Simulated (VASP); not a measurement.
# CaSi2Au2 (I4/mmm) in VASP: single point with PBEsol

Aim: the single point of CaSi2Au2 with PBEsol.

All numbers are computed with VASP 6.6.1; they aren't measurements. Logs are shortened: lines on timing, memory, paths and dates and some standing lists are left out, and cuts for length are marked.

### Step 1. The cell of the first run

The structure is tetragonal, space group I4/mmm (No. 139). The conventional cell has a = 4.301 Å, b = 4.301 Å, c = 10.006 Å, α = 90.00°, β = 90.00°, γ = 90.00°. Within 4.4 Å of Ca (site symmetry 4/mmm) lie 10 Si at 3.25 to 3.85 Å and 8 Au at 3.30 Å and 4 Ca at 4.30 Å. Si (site symmetry 4mm) has 1 Si at 2.31 Å and 4 Au at 2.54 Å within 3.1 Å. Within 3.3 Å of Au (site symmetry -4m2) lie 4 Si at 2.54 Å and 4 Au at 3.04 Å and 4 Ca at 3.30 Å.

### Step 2. Single point, PBEsol

Input file INCAR:

```
PREC = Accurate ; ENCUT = 520
EDIFF = 1E-6 ; ISMEAR = 0
SIGMA = 0.1 ; LREAL = False
LASPH = True ; NELM = 60
ALGO = Fast ; ISIF = 2
LWAVE = False ; LCHARG = True
GGA = PS ; LELF = True
LVHAR = True ; NBANDS = 28
```

Input file KPOINTS:

```
regular mesh
0
Gamma
  12 12 12
```

Input file POSCAR:

```
CaSi2Au2
1.0
   -2.1506661901      2.1506661901      5.0030945197
    2.1506661901     -2.1506661901      5.0030945197
    2.1506661901      2.1506661901     -5.0030945197
Ca Si Au
1 2 2
Direct
    0.0000000000      0.0000000000      0.0000000000
    0.3846425614      0.3846425614      0.0000000000
    0.6153574386      0.6153574386      0.0000000000
    0.7500000000      0.2500000000      0.5000000000
    0.2500000000      0.7500000000      0.5000000000
```

Potentials or basis: VASP PAW PBE potentials, release 64 (Ca_sv, Si, Au).

Run with:

```
$ cat potpaw_PBE.64/Ca_sv/POTCAR potpaw_PBE.64/Si/POTCAR potpaw_PBE.64/Au/POTCAR > POTCAR
$ mpirun -np 1 vasp_std > vasp.out
```

OUTCAR:

```text
PREC = Accurate
   ENCUT = 520
   EDIFF = 1E-6
   ISMEAR = 0
   LREAL = False
   LASPH = True
   NELM = 60
   ISIF = 2
   GGA = PS

 ion  position               nearest neighbor table
   1  0.000  0.000  0.000-   4 3.30   5 3.30   4 3.30   5 3.30   4 3.30   5 3.30   4 3.30   5 3.30

   2  0.385  0.385  0.000-   3 2.31   4 2.54   5 2.54   5 2.54   4 2.54
   3  0.615  0.615  0.000-   2 2.31   4 2.54   5 2.54   4 2.54   5 2.54
   4  0.750  0.250  0.500-   2 2.54   3 2.54   2 2.54   3 2.54   5 3.04   5 3.04   5 3.04   5 3.04
                             1 3.30   1 3.30   1 3.30   1 3.30
   5  0.250  0.750  0.500-   2 2.54   3 2.54   2 2.54   3 2.54   4 3.04   4 3.04   4 3.04   4 3.04
                             1 3.30   1 3.30   1 3.30   1 3.30

  LATTYP: Found a body centered tetragonal cell.
 ALAT       =     4.3013323802
 C/A-ratio  =     2.3262998892

  Lattice vectors:

 A1 = (  -2.1506661901,   2.1506661901,   5.0030945197)
 A2 = (   2.1506661901,  -2.1506661901,   5.0030945197)
 A3 = (   2.1506661901,   2.1506661901,  -5.0030945197)

Analysis of symmetry for initial positions (statically):
=====================================================================
 Subroutine PRICEL returns:
 Original cell was already a primitive cell.

 Routine SETGRP: Setting up the symmetry group for a
 body centered tetragonal supercell.

 Subroutine GETGRP returns: Found 16 space group operations
 (whereof 16 operations were pure point group operations)
 out of a pool of 16 trial point group operations.

The static configuration has the point symmetry D_4h.

Analysis of symmetry for dynamics (positions and initial velocities):
=====================================================================
 Subroutine PRICEL returns:
 Original cell was already a primitive cell.

 Routine SETGRP: Setting up the symmetry group for a
 body centered tetragonal supercell.

 Subroutine GETGRP returns: Found 16 space group operations
 (whereof 16 operations were pure point group operations)
 out of a pool of 16 trial point group operations.

The dynamic configuration has the point symmetry D_4h.

 Subroutine INISYM returns: Found 16 space group operations
 (whereof 16 operations are pure point group operations),
 and found     1 'primitive' translations

----------------------------------------------------------------------------------------

                                     Primitive cell

  volume of cell :      92.5646

  direct lattice vectors                    reciprocal lattice vectors
    -2.150666190  2.150666190  5.003094520     0.000000000  0.232486102  0.099938148
     2.150666190 -2.150666190  5.003094520     0.232486102  0.000000000  0.099938148
     2.150666190  2.150666190 -5.003094520     0.232486102  0.232486102  0.000000000

  length of vectors
     5.855056353  5.855056353  5.855056353     0.253056162  0.253056162  0.328784999

  position of ions in fractional coordinates (direct lattice)
     0.000000000  0.000000000  0.000000000
     0.384642561  0.384642561  0.000000000
     0.615357439  0.615357439  0.000000000
     0.750000000  0.250000000  0.500000000
     0.250000000  0.750000000  0.500000000

  ion indices of the primitive-cell ions
   primitive index   ion index
                 1           1
                 2           2
                 3           3
                 4           4
                 5           5

----------------------------------------------------------------------------------------

 KPOINTS: regular mesh

Automatic generation of k-mesh.
 Grid dimensions read from file:
 generate k-points for:   12   12   12

 Generating k-lattice:

  Cartesian coordinates                     Fractional coordinates (reciprocal lattice)
     0.000000000  0.019373842  0.008328179     0.083333333 -0.000000000  0.000000000
     0.019373842  0.000000000  0.008328179    -0.000000000  0.083333333  0.000000000
     0.019373842  0.019373842  0.000000000     0.000000000  0.000000000  0.083333333

  Length of vectors
     0.021088014  0.021088014  0.027398750

  Shift w.r.t. Gamma in fractional coordinates (k-lattice)
     0.000000000  0.000000000  0.000000000

 Subroutine IBZKPT returns following result:
 ===========================================

 Found    163 irreducible k-points:

 Following reciprocal coordinates:
            Coordinates               Weight
  0.000000  0.000000  0.000000      1.000000
  0.083333  0.000000 -0.000000      8.000000
  0.166667 -0.000000  0.000000      8.000000
  0.250000 -0.000000  0.000000      8.000000
  0.333333  0.000000 -0.000000      8.000000
  0.416667 -0.000000  0.000000      8.000000
[... 16 lines left out ...]
  0.500000  0.166667  0.000000     16.000000
 -0.416667  0.166667 -0.000000     16.000000
 [... further k-points ...]
   k-points           NKPTS =    163   k-points in BZ     NKDIM =    163   number of bands    NBANDS=     28
   number of dos      NEDOS =    301   number of ions     NIONS =      5
   total plane-waves  NPLWV = 110592
   dimension x,y,z NGX =    48 NGY =   48 NGZ =   48
   dimension x,y,z NGXF=    96 NGYF=   96 NGZF=   96
   ions per type =               1   2   2
   NGX,Y,Z   is equivalent  to a cutoff of  13.63, 13.63, 13.63 a.u.
   NGXF,Y,Z  is equivalent  to a cutoff of  27.26, 27.26, 27.26 a.u.
 SYSTEM =  unknown system
   PREC   = accura    normal or accurate (medium, high low for compatibility)
   ISTART =      0    job   : 0-new  1-cont  2-samecut
   ICHARG =      2    charge: 1-file 2-atom 10-const
   ISPIN  =      1    spin polarized calculation?
   LNONCOLLINEAR =      F non collinear calculations
   LSORBIT =      F    spin-orbit coupling
   LASPH  =      T    aspherical Exc in radial PAW
   ENCUT  =  520.0 eV  38.22 Ry    6.18 a.u.  10.89 10.89 10.89*2*pi/ulx,y,z
   NELM   =     60;   NELMIN=  2; NELMDL= -5     # of ELM steps
   EDIFF  = 0.1E-05   stopping-criterion for ELM
   LREAL  =      F    real-space projection
   EDIFFG = 0.1E-04   stopping-criterion for IOM
   NSW    =      0    number of steps for IOM
   IBRION =     -1    ionic relax: 0-MD 1-quasi-New 2-CG
   NFREE  =      0    steps in history (QN), initial steepest desc. (CG)
   ISIF   =      2    stress and relaxation
   ISYM   =      2    0-nonsym 1-usesym 2-fastsym
   POTIM  = 0.5000    time-step for ionic-motion
   TEBEG  =    0.0;   TEEND  =   0.0 temperature during run
   PSTRESS=    0.0 pullay stress
   NELECT =      40.0000    total number of electrons
   NUPDOWN=      -1.0000    fix difference up-down
   EMIN   =  10.00;   EMAX   =-10.00  energy-range for DOS
   EFERMI =   0.00;   METHOD = LEGACY
   ISMEAR =     0;   SIGMA  =   0.10  broadening in eV -4-tet -1-fermi 0-gaus
   EFERMI_NEDOS =   21; number of points for ismear=-14 and -15
   IALGO  =     68    algorithm
   IMIX   =      4    mixing-type and parameters
     AMIX     =   0.40;   BMIX     =  1.00
     AMIX_MAG =   1.60;   BMIX_MAG =  1.00
  volume/ion in A,a.u.               =      18.51       124.93
  Fermi-wavevector in a.u.,A,eV,Ry     =   1.237694  2.338902 20.842578  1.531886
  Thomas-Fermi vector in A             =   2.372250
   LORBIT       =      0    0 simple, 1 ext, 2 COOP (PROOUT), +10 PAW based schemes
   GGA     = PS    functional components
   LHFCALC =     F    Hartree Fock is set to
   AEXX    =    0.0000 exact exchange contribution
   IVDW    =     0    specifies the selected vdW correction
   LEPSILON=     F    determine dielectric tensor
   LRPA    =     F    only Hartree local field effects (RPA)
 non-spin polarized calculation
 RMM-DIIS sequential band-by-band and
 Gauss-broadening in eV      SIGMA  =   0.10
  energy-cutoff  :      520.00
  volume of cell :       92.56
 maximum number of plane-waves:      2520
 NGX is ok and might be reduce to    48
   NGX = 21   NGY = 21   NGZ = 21

 number of electron      40.0000003 magnetization

 Free energy of the ion-electron system (eV)
  ---------------------------------------------------
  ext. energy  EPLUGINS =         0.00000000
  ---------------------------------------------------
  free energy    TOTEN  =       -24.21659063 eV

  energy without entropy =      -24.20946255  energy(sigma->0) =      -24.21302659

 E-fermi :   7.6830     XC(G=0): -11.1152

 val. band max:        7.6676832905   @ k =  -0.4167  -0.4167   0.4167
 cond. band min:       7.6840131470   @ k =   0.4167   0.0833   0.0833
 fundamental gap:      0.0163298565
 Fermi energy:         7.6830323467

 k-point     1 :       0.0000    0.0000    0.0000
  band No.  band energies     occupation
      1     -32.9829      2.00000
      2     -14.1175      2.00000
      3     -14.0929      2.00000
      4     -14.0929      2.00000
      5      -3.7630      2.00000
      6      -0.9737      2.00000
[... 20 lines left out ...]
     27      12.8435      0.00000
     28      12.8629      0.00000

 k-point     2 :       0.0833    0.0000   -0.0000
  band No.  band energies     occupation
      1     -32.9828      2.00000
      2     -14.1174      2.00000
      3     -14.0958      2.00000
      4     -14.0926      2.00000
      5      -3.6997      2.00000
      6      -0.9680      2.00000
[... 20 lines left out ...]
     27      11.9569      0.00000
     28      12.8043      0.00000

 k-point     3 :       0.1667   -0.0000    0.0000
  band No.  band energies     occupation
      1     -32.9825      2.00000
      2     -14.1173      2.00000
      3     -14.1036      2.00000
      4     -14.0917      2.00000
      5      -3.5158      2.00000
      6      -0.9581      2.00000
[... 20 lines left out ...]
     27      11.9734      0.00000
     28      12.6088      0.00000

 k-point     4 :       0.2500   -0.0000    0.0000
  band No.  band energies     occupation
      1     -32.9821      2.00000
      2     -14.1175      2.00000
      3     -14.1138      2.00000
      4     -14.0904      2.00000
      5      -3.2305      2.00000
      6      -0.9663      2.00000
[... 578 lines left out ...]
     27      12.5904      0.00000
     28      12.7883      0.00000

 k-point    23 :       0.5000    0.1667    0.0000
  band No.  band energies     occupation
      1     -32.9809      2.00000
      2     -14.1330      2.00000
      3     -14.1152      2.00000
      4     -14.0976      2.00000
      5      -2.3224      2.00000
      6      -1.0343      2.00000
[... 20 lines left out ...]
     27      12.6035      0.00000
     28      12.8639      0.00000

 k-point    24 :      -0.4167    0.1667   -0.0000
  band No.  band energies     occupation
      1     -32.9810      2.00000
      2     -14.1304      2.00000
      3     -14.1149      2.00000
      4     -14.0980      2.00000
      5      -2.5201      2.00000
      6      -0.8633      2.00000
[... 20 lines left out ...]
     27      12.5126      0.00000
     28      13.1532      0.00000

 [... further k-points ...]
[... 5 lines left out ...]
  --------------------------------------------------------------------------------------
  -------------------------------------------------------------------------------------
  Total       -0.0307014     -0.0307014      0.0020530      0.0000000      0.0000000      0.0000000
  in kB       -0.5314031     -0.5314031      0.0355353      0.0000000      0.0000000      0.0000000
  external PRESSURE =      -0.3424237 kB  Pullay stress =       0.0000000 kB

 VOLUME and BASIS-vectors are now :
 -----------------------------------------------------------------------------
  energy-cutoff  :      520.00
  volume of cell :       92.56
      direct lattice vectors                 reciprocal lattice vectors
    -2.150666190  2.150666190  5.003094520     0.000000000  0.232486102  0.099938148
     2.150666190 -2.150666190  5.003094520     0.232486102  0.000000000  0.099938148
     2.150666190  2.150666190 -5.003094520     0.232486102  0.232486102  0.000000000

 POSITION                                       TOTAL-FORCE (eV/Angst)
 -----------------------------------------------------------------------------------
      0.00000      0.00000      0.00000         0.000000      0.000000      0.000000
      0.00000      0.00000      3.84881        -0.000000     -0.000000     -0.021974
      0.00000      0.00000      6.15738         0.000000      0.000000      0.021974
      0.00000      2.15067      2.50155         0.000000      0.000000      0.000000
      2.15067      0.00000      2.50155         0.000000      0.000000     -0.000000
 -----------------------------------------------------------------------------------
    total drift:                                0.000000     -0.000000      0.000000

  FREE ENERGIE OF THE ION-ELECTRON SYSTEM (eV)
  ---------------------------------------------------
  free  energy   TOTEN  =       -24.2165906284 eV

  energy  without entropy=      -24.2094625498  energy(sigma->0) =      -24.21302659
```

Wall time 10 min (1 thread of Intel Xeon 6975P-C (Granite Rapids), shared host); peak memory 0.63 GiB.

Results:

| Item | Value |
| --- | --- |
| Free energy | -24.2166 eV |
| Pressure | 0.0 GPa |
| Largest force | 0.022 eV/Å |
| Band gap on the k mesh | zero (bands 20 and 21 overlap by 3.30 eV) |

Forces on the atoms (eV/Å):
```
Ca   0.000  0.000  0.000
Si   0.000  0.000 -0.022
Si   0.000  0.000  0.022
Au   0.000  0.000  0.000
Au   0.000  0.000  0.000
```

Caveat: the PAW data sets were made with another functional, which shifts forces and pressure a little; spin-orbit coupling is left out, which moves the levels of the heavy elements.
